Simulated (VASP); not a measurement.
# VIr3 (Pm-3m) in VASP: single point with PBEsol+D3(BJ)

Aim: the single point of VIr3 with PBEsol+D3(BJ).

All numbers are computed with VASP 6.6.1; they aren't measurements. Logs are shortened: lines on timing, memory, paths and dates and some standing lists are left out, and cuts for length are marked.

## Step 1: The cell of the first run

It takes space group Pm-3m (No. 221, cubic). The conventional cell has a = 3.812 Å, b = 3.812 Å, c = 3.812 Å, α = 90.00°, β = 90.00°, γ = 90.00°. V (site symmetry m-3m) has 12 Ir at 2.70 Å within 3.6 Å. Within 3.6 Å of Ir (site symmetry 4/mmm) lie 4 V at 2.70 Å and 8 Ir at 2.70 Å.

## Step 2: Single point, PBEsol+D3(BJ), collinear spin, ferromagnetic start

File INCAR:

```
SYSTEM = VIr3
PREC = Accurate
ENCUT = 520
EDIFF = 1E-7
ISMEAR = 1
SIGMA = 0.1
LREAL = .FALSE.
LASPH = .TRUE.
NELM = 150
ALGO = Normal
ISIF = 2
LWAVE = .FALSE.
LCHARG = .FALSE.
ISPIN = 2
MAGMOM = 1 0 0 0
LORBIT = 11
LMAXMIX = 4
GGA = PS
IVDW = 12
NBANDS = 32
```

File KPOINTS:

```
Automatic mesh
0
G
  6 6 6
  0 0 0
```

File POSCAR:

```
VIr3
1.0
    3.8120000000      0.0000000000      0.0000000000
    0.0000000000      3.8120000000      0.0000000000
    0.0000000000      0.0000000000      3.8120000000
V Ir
1 3
Direct
    0.0000000000      0.0000000000      0.0000000000
    0.0000000000      0.5000000000      0.5000000000
    0.5000000000      0.0000000000      0.5000000000
    0.5000000000      0.5000000000      0.0000000000
```

Potentials or basis: VASP PAW PBE potentials, release 64 (V_sv, Ir).

Run with:

```console
cat potpaw_PBE.64/V_sv/POTCAR potpaw_PBE.64/Ir/POTCAR > POTCAR
mpirun -np 1 vasp_std > vasp.out
```

OUTCAR:

```text
SYSTEM = VIr3
   PREC = Accurate
   ENCUT = 520
   EDIFF = 1E-7
   ISMEAR = 1
   LREAL = .FALSE.
   LASPH = .TRUE.
   NELM = 150
   ISIF = 2
   ISPIN = 2
   LORBIT = 11
   GGA = PS
   IVDW = 12
 IVDW          = 12

 ion  position               nearest neighbor table
   1  0.000  0.000  0.000-   2 2.70   3 2.70   4 2.70   2 2.70   3 2.70   2 2.70   4 2.70   2 2.70
                             3 2.70   4 2.70   3 2.70   4 2.70
   2  0.000  0.500  0.500-   1 2.70   3 2.70   4 2.70   1 2.70   4 2.70   1 2.70   3 2.70   1 2.70
                             3 2.70   4 2.70   4 2.70   3 2.70
   3  0.500  0.000  0.500-   1 2.70   2 2.70   4 2.70   1 2.70   4 2.70   2 2.70   4 2.70   4 2.70
                             1 2.70   2 2.70   1 2.70   2 2.70
   4  0.500  0.500  0.000-   1 2.70   2 2.70   3 2.70   2 2.70   3 2.70   1 2.70   3 2.70   3 2.70
                             1 2.70   2 2.70   2 2.70   1 2.70

  LATTYP: Found a simple cubic cell.
 ALAT       =     3.8120000000

  Lattice vectors:

 A1 = (   3.8120000000,   0.0000000000,   0.0000000000)
 A2 = (   0.0000000000,   3.8120000000,   0.0000000000)
 A3 = (   0.0000000000,   0.0000000000,   3.8120000000)

Analysis of symmetry for initial positions (statically):
=====================================================================
 Subroutine PRICEL returns:
 Original cell was already a primitive cell.

 Routine SETGRP: Setting up the symmetry group for a
 simple cubic supercell.

 Subroutine GETGRP returns: Found 48 space group operations
 (whereof 48 operations were pure point group operations)
 out of a pool of 48 trial point group operations.

The static configuration has the point symmetry O_h .

Analysis of symmetry for dynamics (positions and initial velocities):
=====================================================================
 Subroutine PRICEL returns:
 Original cell was already a primitive cell.

 Routine SETGRP: Setting up the symmetry group for a
 simple cubic supercell.

 Subroutine GETGRP returns: Found 48 space group operations
 (whereof 48 operations were pure point group operations)
 out of a pool of 48 trial point group operations.

The dynamic configuration has the point symmetry O_h .

Analysis of structural, dynamic, and magnetic symmetry:
=====================================================================
 Subroutine PRICEL returns:
 Original cell was already a primitive cell.

 Routine SETGRP: Setting up the symmetry group for a
 simple cubic supercell.

 Subroutine GETGRP returns: Found 48 space group operations
 (whereof 48 operations were pure point group operations)
 out of a pool of 48 trial point group operations.

The overall configuration has the point symmetry O_h .

 Subroutine INISYM returns: Found 48 space group operations
 (whereof 48 operations are pure point group operations),
 and found     1 'primitive' translations

----------------------------------------------------------------------------------------

                                     Primitive cell

  volume of cell :      55.3935

  direct lattice vectors                    reciprocal lattice vectors
     3.812000000  0.000000000  0.000000000     0.262329486  0.000000000  0.000000000
     0.000000000  3.812000000  0.000000000     0.000000000  0.262329486  0.000000000
     0.000000000  0.000000000  3.812000000     0.000000000  0.000000000  0.262329486

  length of vectors
     3.812000000  3.812000000  3.812000000     0.262329486  0.262329486  0.262329486

  position of ions in fractional coordinates (direct lattice)
     0.000000000  0.000000000  0.000000000
     0.000000000  0.500000000  0.500000000
     0.500000000  0.000000000  0.500000000
     0.500000000  0.500000000  0.000000000

  ion indices of the primitive-cell ions
   primitive index   ion index
                 1           1
                 2           2
                 3           3
                 4           4

----------------------------------------------------------------------------------------

 KPOINTS: Automatic mesh

Automatic generation of k-mesh.
 Grid dimensions read from file:
 generate k-points for:    6    6    6

 Generating k-lattice:

  Cartesian coordinates                     Fractional coordinates (reciprocal lattice)
     0.043721581  0.000000000  0.000000000     0.166666667  0.000000000  0.000000000
     0.000000000  0.043721581  0.000000000     0.000000000  0.166666667  0.000000000
     0.000000000  0.000000000  0.043721581     0.000000000  0.000000000  0.166666667

  Length of vectors
     0.043721581  0.043721581  0.043721581

  Shift w.r.t. Gamma in fractional coordinates (k-lattice)
     0.000000000  0.000000000  0.000000000

 Subroutine IBZKPT returns following result:
 ===========================================

 Found     20 irreducible k-points:

 Following reciprocal coordinates:
            Coordinates               Weight
  0.000000  0.000000  0.000000      1.000000
  0.166667  0.000000  0.000000      6.000000
  0.333333  0.000000  0.000000      6.000000
  0.500000  0.000000  0.000000      3.000000
  0.166667  0.166667  0.000000     12.000000
  0.333333  0.166667  0.000000     24.000000
[... 12 lines left out ...]
  0.500000  0.500000  0.333333      6.000000
  0.500000  0.500000  0.500000      1.000000
   k-points           NKPTS =     20   k-points in BZ     NKDIM =     20   number of bands    NBANDS=     32
   number of dos      NEDOS =    301   number of ions     NIONS =      4
   total plane-waves  NPLWV =  21952
   dimension x,y,z NGX =    28 NGY =   28 NGZ =   28
   dimension x,y,z NGXF=    56 NGYF=   56 NGZF=   56
   ions per type =               1   3
   NGX,Y,Z   is equivalent  to a cutoff of  12.21, 12.21, 12.21 a.u.
   NGXF,Y,Z  is equivalent  to a cutoff of  24.42, 24.42, 24.42 a.u.
 SYSTEM =  VIr3
   PREC   = accura    normal or accurate (medium, high low for compatibility)
   ISTART =      0    job   : 0-new  1-cont  2-samecut
   ICHARG =      2    charge: 1-file 2-atom 10-const
   ISPIN  =      2    spin polarized calculation?
   LNONCOLLINEAR =      F non collinear calculations
   LSORBIT =      F    spin-orbit coupling
   LASPH  =      T    aspherical Exc in radial PAW
   ENCUT  =  520.0 eV  38.22 Ry    6.18 a.u.   7.09  7.09  7.09*2*pi/ulx,y,z
   NELM   =    150;   NELMIN=  2; NELMDL= -5     # of ELM steps
   EDIFF  = 0.1E-06   stopping-criterion for ELM
   LREAL  =      F    real-space projection
   EDIFFG = 0.1E-05   stopping-criterion for IOM
   NSW    =      0    number of steps for IOM
   IBRION =     -1    ionic relax: 0-MD 1-quasi-New 2-CG
   NFREE  =      0    steps in history (QN), initial steepest desc. (CG)
   ISIF   =      2    stress and relaxation
   ISYM   =      2    0-nonsym 1-usesym 2-fastsym
   POTIM  = 0.5000    time-step for ionic-motion
   TEBEG  =    0.0;   TEEND  =   0.0 temperature during run
   PSTRESS=    0.0 pullay stress
   NELECT =      40.0000    total number of electrons
   NUPDOWN=      -1.0000    fix difference up-down
   EMIN   =  10.00;   EMAX   =-10.00  energy-range for DOS
   EFERMI =   0.00;   METHOD = LEGACY
   ISMEAR =     1;   SIGMA  =   0.10  broadening in eV -4-tet -1-fermi 0-gaus
   EFERMI_NEDOS =   21; number of points for ismear=-14 and -15
   IALGO  =     38    algorithm
   IMIX   =      4    mixing-type and parameters
     AMIX     =   0.40;   BMIX     =  1.00
     AMIX_MAG =   1.60;   BMIX_MAG =  1.00
  volume/ion in A,a.u.               =      13.85        93.45
  Fermi-wavevector in a.u.,A,eV,Ry     =   1.468730  2.775497 29.350046  2.157168
  Thomas-Fermi vector in A             =   2.584193
   LORBIT       =     11    0 simple, 1 ext, 2 COOP (PROOUT), +10 PAW based schemes
   GGA     = PS    functional components
   LHFCALC =     F    Hartree Fock is set to
   AEXX    =    0.0000 exact exchange contribution
   IVDW    =    12    specifies the selected vdW correction
   LEPSILON=     F    determine dielectric tensor
   LRPA    =     F    only Hartree local field effects (RPA)
 spin polarized calculation
 Methfessel and Paxton  Order N= 1 SIGMA  =   0.10
  energy-cutoff  :      520.00
  volume of cell :       55.39
 maximum number of plane-waves:      1506
   NGX = 15   NGY = 15   NGZ = 15

 number of electron      39.9999975 magnetization      -0.0007488

 number of electron      39.9999975 magnetization       0.0000364

 Free energy of the ion-electron system (eV)
  ---------------------------------------------------
  ext. energy  EPLUGINS =         0.00000000
  ---------------------------------------------------
  free energy    TOTEN  =       -41.07472156 eV

  energy without entropy =      -41.07534620  energy(sigma->0) =      -41.07492977

 E-fermi :  10.1414     XC(G=0): -13.9134

 val. band max:       10.1289771522   @ k =   0.1667   0.1667   0.0000
 cond. band min:      10.1783086825   @ k =   0.3333   0.3333   0.0000
 fundamental gap:      0.0493315303
 Fermi energy:        10.1414005669

 spin component 1

 k-point     1 :       0.0000    0.0000    0.0000
  band No.  band energies     occupation
      1     -54.4851      1.00000
      2     -28.4167      1.00000
      3     -28.4167      1.00000
      4     -28.4167      1.00000
      5      -0.0996      1.00000
      6       2.7343      1.00000
[... 689 lines left out ...]
     31      17.4843      0.00000
     32      20.5925      0.00000
 Fermi energy:        10.1414005669

 spin component 2

 k-point     1 :       0.0000    0.0000    0.0000
  band No.  band energies     occupation
      1     -54.4850      1.00000
      2     -28.4167      1.00000
      3     -28.4167      1.00000
      4     -28.4167      1.00000
      5      -0.0996      1.00000
      6       2.7343      1.00000
[... 689 lines left out ...]
     31      17.4844      0.00000
     32      20.5925      0.00000

------------------------ aborting loop because EDIFF is reached ----------------------------------------

 Edisp (eV)   -2.81569

 E8    (eV) :    -1.9451

  FORCE on cell =-STRESS in cart. coord.  units (eV):
  Direction    XX          YY          ZZ          XY          YZ          ZX
  --------------------------------------------------------------------------------------
  -------------------------------------------------------------------------------------
  Total      -4.33025    -4.33025    -4.33025     0.00000     0.00000    -0.00000
  in kB    -125.24631  -125.24631  -125.24631     0.00000     0.00000    -0.00000
  external pressure =     -125.25 kB  Pullay stress =        0.00 kB

 VOLUME and BASIS-vectors are now :
 -----------------------------------------------------------------------------
  energy-cutoff  :      520.00
  volume of cell :       55.39
      direct lattice vectors                 reciprocal lattice vectors
     3.812000000  0.000000000  0.000000000     0.262329486  0.000000000  0.000000000
     0.000000000  3.812000000  0.000000000     0.000000000  0.262329486  0.000000000
     0.000000000  0.000000000  3.812000000     0.000000000  0.000000000  0.262329486

 POSITION                                       TOTAL-FORCE (eV/Angst)
 -----------------------------------------------------------------------------------
      0.00000      0.00000      0.00000         0.000000      0.000000      0.000000
      0.00000      1.90600      1.90600         0.000000      0.000000      0.000000
      1.90600      0.00000      1.90600         0.000000      0.000000      0.000000
      1.90600      1.90600      0.00000         0.000000      0.000000      0.000000
 -----------------------------------------------------------------------------------
    total drift:                               -0.000000      0.000000      0.000000

  FREE ENERGIE OF THE ION-ELECTRON SYSTEM (eV)
  ---------------------------------------------------
  free  energy   TOTEN  =       -43.8904135000 eV

  energy  without entropy=      -43.8910381428  energy(sigma->0) =      -43.89062171

 total charge

# of ion       s       p       d       tot
------------------------------------------
    1        2.291   6.248   2.971  11.511
    2        0.711   0.766   6.990   8.466
    3        0.711   0.766   6.990   8.466
    4        0.711   0.766   6.990   8.466
--------------------------------------------------
tot          4.424   8.546  23.940  36.910

 magnetization (x)

# of ion       s       p       d       tot
------------------------------------------
    1       -0.000  -0.000  -0.000  -0.000
    2        0.000   0.000   0.000   0.000
    3        0.000   0.000   0.000   0.000
    4        0.000   0.000   0.000   0.000
--------------------------------------------------
tot          0.000  -0.000   0.000   0.000
```

Run time: 2.2 min. Hardware: 1 thread of Intel Xeon 8259CL, shared host; peak memory 0.22 GiB.

Results:

* Free energy: -43.8904 eV
* Pressure: -12.5 GPa
* Band gap on the k mesh: zero (filled and empty bands overlap)
* Net moment: 0.00 μB per cell
* Valence electrons inside the program's atomic spheres: V 11.51; Ir 8.47
* Dispersion energy per atom: -0.704 eV

Caveat: the cell stands under tension; the PAW data sets were made with another functional, which shifts forces and pressure a little; spin-orbit coupling is left out, which moves the levels of the heavy elements.
